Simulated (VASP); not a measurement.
# YSi2 (P6/mmm) in VASP: single point with PBEsol

Aim: the single point of YSi2 with PBEsol.

Program: VASP 6.6.1. These are calculated values, not measurements. Logs are shortened: lines on timing, memory, paths and dates and some standing lists are left out, and cuts for length are marked.

## (1) The cell of the first run

It takes space group P6/mmm (No. 191, hexagonal). The conventional cell has a = 4.066 Å, b = 4.066 Å, c = 3.893 Å, α = 90.00°, β = 90.00°, γ = 120.00°. Within 4.1 Å of Y (site symmetry 6/mmm) lie 12 Si at 3.05 Å and 8 Y at 3.89 to 4.07 Å. Within 3.1 Å of Si (site symmetry -6m2) lie 3 Si at 2.35 Å and 6 Y at 3.05 Å.

## (2) Single point, PBEsol

The input, INCAR:

```
PREC = Accurate
ENCUT = 500
EDIFF = 1E-6
ISMEAR = 0
SIGMA = 0.1
LREAL = False
LASPH = True
NELM = 120
ALGO = Normal
ISIF = 2
LWAVE = False
LCHARG = False
GGA = PS
NBANDS = 16
GGA_COMPAT = False
```

The input, KPOINTS:

```
Automatic mesh
0
Gamma
  12 12 10
```

The input, POSCAR:

```
YSi2
1.0
    4.0664578285      0.0000000000      0.0000000000
   -2.0332289143      3.5216557829      0.0000000000
    0.0000000000      0.0000000000      3.8929356769
Y Si
1 2
Direct
    0.0000000000      0.0000000000      0.0000000000
    0.3333333333      0.6666666667      0.5000000000
    0.6666666667      0.3333333333      0.5000000000
```

Potentials or basis: VASP PAW PBE potentials, release 64 (Y_sv, Si).

On the command line:

```console
> cat potpaw_PBE.64/Y_sv/POTCAR potpaw_PBE.64/Si/POTCAR > POTCAR
> mpirun -np 1 vasp_std > vasp.out
```

OUTCAR:

```text
PREC = Accurate
   ENCUT = 500
   EDIFF = 1E-6
   ISMEAR = 0
   LREAL = False
   LASPH = True
   NELM = 120
   ISIF = 2
   GGA = PS

 ion  position               nearest neighbor table
   1  0.000  0.000  0.000-   2 3.05   3 3.05   2 3.05   3 3.05   3 3.05   3 3.05   2 3.05   2 3.05
                             3 3.05   3 3.05   2 3.05   2 3.05
   2  0.333  0.667  0.500-   3 2.35   3 2.35   3 2.35   1 3.05   1 3.05   1 3.05   1 3.05   1 3.05
                             1 3.05
   3  0.667  0.333  0.500-   2 2.35   2 2.35   2 2.35   1 3.05   1 3.05   1 3.05   1 3.05   1 3.05
                             1 3.05

  LATTYP: Found a hexagonal cell.
 ALAT       =     4.0664578285
 C/A-ratio  =     0.9573284271

  Lattice vectors:

 A1 = (   4.0664578285,   0.0000000000,   0.0000000000)
 A2 = (  -2.0332289143,   3.5216557829,   0.0000000000)
 A3 = (   0.0000000000,   0.0000000000,   3.8929356769)

Analysis of symmetry for initial positions (statically):
=====================================================================
 Subroutine PRICEL returns:
 Original cell was already a primitive cell.

 Routine SETGRP: Setting up the symmetry group for a
 hexagonal supercell.

 Subroutine GETGRP returns: Found 24 space group operations
 (whereof 24 operations were pure point group operations)
 out of a pool of 24 trial point group operations.

The static configuration has the point symmetry D_6h.

Analysis of symmetry for dynamics (positions and initial velocities):
=====================================================================
 Subroutine PRICEL returns:
 Original cell was already a primitive cell.

 Routine SETGRP: Setting up the symmetry group for a
 hexagonal supercell.

 Subroutine GETGRP returns: Found 24 space group operations
 (whereof 24 operations were pure point group operations)
 out of a pool of 24 trial point group operations.

The dynamic configuration has the point symmetry D_6h.

 Subroutine INISYM returns: Found 24 space group operations
 (whereof 24 operations are pure point group operations),
 and found     1 'primitive' translations

----------------------------------------------------------------------------------------

                                     Primitive cell

  volume of cell :      55.7494

  direct lattice vectors                    reciprocal lattice vectors
     4.066457828  0.000000000  0.000000000     0.245914268  0.141978669  0.000000000
    -2.033228914  3.521655783  0.000000000     0.000000000  0.283957338  0.000000000
     0.000000000  0.000000000  3.892935677     0.000000000  0.000000000  0.256875552

  length of vectors
     4.066457828  4.066457829  3.892935677     0.283957338  0.283957338  0.256875552

  position of ions in fractional coordinates (direct lattice)
     0.000000000  0.000000000  0.000000000
     0.333333333  0.666666667  0.500000000
     0.666666667  0.333333333  0.500000000

  ion indices of the primitive-cell ions
   primitive index   ion index
                 1           1
                 2           2
                 3           3

----------------------------------------------------------------------------------------

 KPOINTS: Automatic mesh

Automatic generation of k-mesh.
 Grid dimensions read from file:
 generate k-points for:   12   12   10

 Generating k-lattice:

  Cartesian coordinates                     Fractional coordinates (reciprocal lattice)
     0.020492856  0.011831556  0.000000000     0.083333333 -0.000000000  0.000000000
     0.000000000  0.023663111  0.000000000     0.000000000  0.083333333  0.000000000
     0.000000000  0.000000000  0.025687555     0.000000000  0.000000000  0.100000000

  Length of vectors
     0.023663111  0.023663111  0.025687555

  Shift w.r.t. Gamma in fractional coordinates (k-lattice)
     0.000000000  0.000000000  0.000000000

 Subroutine IBZKPT returns following result:
 ===========================================

 Found    114 irreducible k-points:

 Following reciprocal coordinates:
            Coordinates               Weight
  0.000000  0.000000  0.000000      1.000000
  0.083333 -0.000000  0.000000      6.000000
  0.166667 -0.000000  0.000000      6.000000
  0.250000  0.000000  0.000000      6.000000
  0.333333 -0.000000  0.000000      6.000000
  0.416667 -0.000000  0.000000      6.000000
[... 16 lines left out ...]
  0.250000  0.000000  0.100000     12.000000
  0.333333 -0.000000  0.100000     12.000000
 [... further k-points ...]
   k-points           NKPTS =    114   k-points in BZ     NKDIM =    114   number of bands    NBANDS=     16
   number of dos      NEDOS =    301   number of ions     NIONS =      3
   total plane-waves  NPLWV =  25200
   dimension x,y,z NGX =    30 NGY =   30 NGZ =   28
   dimension x,y,z NGXF=    60 NGYF=   60 NGZF=   56
   ions per type =               1   2
   NGX,Y,Z   is equivalent  to a cutoff of  12.26, 12.26, 11.96 a.u.
   NGXF,Y,Z  is equivalent  to a cutoff of  24.53, 24.53, 23.91 a.u.
 SYSTEM =  unknown system
   PREC   = accura    normal or accurate (medium, high low for compatibility)
   ISTART =      0    job   : 0-new  1-cont  2-samecut
   ICHARG =      2    charge: 1-file 2-atom 10-const
   ISPIN  =      1    spin polarized calculation?
   LNONCOLLINEAR =      F non collinear calculations
   LSORBIT =      F    spin-orbit coupling
   LASPH  =      T    aspherical Exc in radial PAW
   ENCUT  =  500.0 eV  36.75 Ry    6.06 a.u.   7.41  7.41  7.10*2*pi/ulx,y,z
   NELM   =    120;   NELMIN=  2; NELMDL= -5     # of ELM steps
   EDIFF  = 0.1E-05   stopping-criterion for ELM
   LREAL  =      F    real-space projection
   EDIFFG = 0.1E-04   stopping-criterion for IOM
   NSW    =      0    number of steps for IOM
   IBRION =     -1    ionic relax: 0-MD 1-quasi-New 2-CG
   NFREE  =      0    steps in history (QN), initial steepest desc. (CG)
   ISIF   =      2    stress and relaxation
   ISYM   =      2    0-nonsym 1-usesym 2-fastsym
   POTIM  = 0.5000    time-step for ionic-motion
   TEBEG  =    0.0;   TEEND  =   0.0 temperature during run
   PSTRESS=    0.0 pullay stress
   NELECT =      19.0000    total number of electrons
   NUPDOWN=      -1.0000    fix difference up-down
   EMIN   =  10.00;   EMAX   =-10.00  energy-range for DOS
   EFERMI =   0.00;   METHOD = LEGACY
   ISMEAR =     0;   SIGMA  =   0.10  broadening in eV -4-tet -1-fermi 0-gaus
   EFERMI_NEDOS =   21; number of points for ismear=-14 and -15
   IALGO  =     38    algorithm
   IMIX   =      4    mixing-type and parameters
     AMIX     =   0.40;   BMIX     =  1.00
     AMIX_MAG =   1.60;   BMIX_MAG =  1.00
  volume/ion in A,a.u.               =      18.58       125.41
  Fermi-wavevector in a.u.,A,eV,Ry     =   1.143526  2.160950 17.791670  1.307651
  Thomas-Fermi vector in A             =   2.280220
   LORBIT       =      0    0 simple, 1 ext, 2 COOP (PROOUT), +10 PAW based schemes
   GGA     = PS    functional components
   LHFCALC =     F    Hartree Fock is set to
   AEXX    =    0.0000 exact exchange contribution
   IVDW    =     0    specifies the selected vdW correction
   LEPSILON=     F    determine dielectric tensor
   LRPA    =     F    only Hartree local field effects (RPA)
 non-spin polarized calculation
 Gauss-broadening in eV      SIGMA  =   0.10
  energy-cutoff  :      500.00
  volume of cell :       55.75
 maximum number of plane-waves:      1436
 NGX is ok and might be reduce to    30
   NGX = 15   NGY = 15   NGZ = 15

 number of electron      18.9999999 magnetization

 Free energy of the ion-electron system (eV)
  ---------------------------------------------------
  ext. energy  EPLUGINS =         0.00000000
  ---------------------------------------------------
  free energy    TOTEN  =       -20.17401081 eV

  energy without entropy =      -20.16474942  energy(sigma->0) =      -20.16938012

 E-fermi :   7.1967     XC(G=0): -10.7764

 val. band max:        7.1773558634   @ k =   0.0833   0.0833   0.0000
 cond. band min:       7.2014265445   @ k =   0.1667   0.1667   0.5000
 fundamental gap:      0.0240706811
 Fermi energy:         7.1966833849

 k-point     1 :       0.0000    0.0000    0.0000
  band No.  band energies     occupation
      1     -35.2360      2.00000
      2     -15.2672      2.00000
      3     -15.2668      2.00000
      4     -15.2668      2.00000
      5      -4.9762      2.00000
      6       3.6965      2.00000
[... 8 lines left out ...]
     15      11.1376      0.00000
     16      11.2141      0.00000

 k-point     2 :       0.0833   -0.0000    0.0000
  band No.  band energies     occupation
      1     -35.2353      2.00000
      2     -15.2798      2.00000
      3     -15.2696      2.00000
      4     -15.2653      2.00000
      5      -4.8870      2.00000
      6       3.0944      2.00000
[... 8 lines left out ...]
     15      11.1023      0.00000
     16      11.3031      0.00000

 k-point     3 :       0.1667   -0.0000    0.0000
  band No.  band energies     occupation
      1     -35.2334      2.00000
      2     -15.3150      2.00000
      3     -15.2772      2.00000
      4     -15.2604      2.00000
      5      -4.6240      2.00000
      6       2.0318      2.00000
[... 8 lines left out ...]
     15      10.9291      0.00000
     16      11.7778      0.00000

 k-point     4 :       0.2500    0.0000    0.0000
  band No.  band energies     occupation
      1     -35.2309      2.00000
      2     -15.3622      2.00000
      3     -15.2876      2.00000
      4     -15.2536      2.00000
      5      -4.2012      2.00000
      6       0.9421      2.00000
[... 8 lines left out ...]
     15      10.7109      0.00000
     16      12.1698      0.00000
[... 324 lines left out ...]
 k-point    22 :       0.1667   -0.0000    0.1000
  band No.  band energies     occupation
      1     -35.2325      2.00000
      2     -15.3131      2.00000
      3     -15.2809      2.00000
      4     -15.2752      2.00000
      5      -4.5452      2.00000
      6       2.0805      2.00000
[... 8 lines left out ...]
     15      10.6145      0.00000
     16      11.3317      0.00000

 k-point    23 :       0.2500    0.0000    0.1000
  band No.  band energies     occupation
      1     -35.2300      2.00000
      2     -15.3593      2.00000
      3     -15.2854      2.00000
      4     -15.2735      2.00000
      5      -4.1355      2.00000
      6       0.9821      2.00000
[... 8 lines left out ...]
     15      10.9752      0.00000
     16      12.0776      0.00000

 k-point    24 :       0.3333   -0.0000    0.1000
  band No.  band energies     occupation
      1     -35.2275      2.00000
      2     -15.4049      2.00000
      3     -15.2956      2.00000
      4     -15.2660      2.00000
      5      -3.5931      2.00000
      6      -0.0547      2.00000
[... 8 lines left out ...]
     15      11.6737      0.00000
     16      12.3252      0.00000

 [... further k-points ...]

------------------------ aborting loop because EDIFF is reached ----------------------------------------

  FORCE on cell =-STRESS in cart. coord.  units (eV):
  Direction    XX          YY          ZZ          XY          YZ          ZX
  --------------------------------------------------------------------------------------
  -------------------------------------------------------------------------------------
  Total        0.0146161      0.0146161     -0.0027869     -0.0000000      0.0000000      0.0000000
  in kB        0.4200511      0.4200511     -0.0800917     -0.0000000      0.0000000      0.0000000
  external PRESSURE =       0.2533368 kB  Pullay stress =       0.0000000 kB

 VOLUME and BASIS-vectors are now :
 -----------------------------------------------------------------------------
  energy-cutoff  :      500.00
  volume of cell :       55.75
      direct lattice vectors                 reciprocal lattice vectors
     4.066457828  0.000000000  0.000000000     0.245914268  0.141978669  0.000000000
    -2.033228914  3.521655783  0.000000000     0.000000000  0.283957338  0.000000000
     0.000000000  0.000000000  3.892935677     0.000000000  0.000000000  0.256875552

 POSITION                                       TOTAL-FORCE (eV/Angst)
 -----------------------------------------------------------------------------------
      0.00000      0.00000      0.00000        -0.000000      0.000000      0.000000
     -0.00000      2.34777      1.94647         0.000000      0.000000     -0.000000
      2.03323      1.17389      1.94647        -0.000000     -0.000000      0.000000
 -----------------------------------------------------------------------------------
    total drift:                                0.000000     -0.000000      0.000000

  FREE ENERGIE OF THE ION-ELECTRON SYSTEM (eV)
  ---------------------------------------------------
  free  energy   TOTEN  =       -20.1740108138 eV

  energy  without entropy=      -20.1647494243  energy(sigma->0) =      -20.16938012
```

Wall time 68 s (1 thread of Intel Xeon 8259CL, shared host); peak memory 0.25 GiB.

Results:

| Property | Result |
| --- | --- |
| Free energy | -20.1740 eV |
| Pressure | 0.0 GPa |
| Band gap on the k mesh | zero (an odd number of electrons rules out a gap without spin polarisation) |

Levels at points of the mesh, in eV from the Fermi level:
```tsv
k point	band 6	band 7	band 8	band 9	band 10	band 11	band 12	band 13
(0.00, 0.00, 0.00)	-3.50	-3.50	-2.00	-1.43	-1.24	1.05	1.05	2.63
(0.50, 0.00, 0.00)	-8.80	-3.93	-2.71	-2.29	1.11	1.64	2.86	2.87
(0.00, 0.00, 0.50)	-6.12	-2.51	-2.51	-1.24	-1.24	-0.05	0.53	0.53
(0.50, 0.00, 0.50)	-7.66	-4.57	-3.44	-3.26	-0.27	3.56	3.64	4.08
```

Caveat: the PAW data sets were made with another functional, which shifts forces and pressure a little; an odd number of electrons without spin polarisation forces a metal; a magnetic or distorted state may lie lower.

The gap in the log of VASP goes by the Fermi energy; the results here count the filled bands.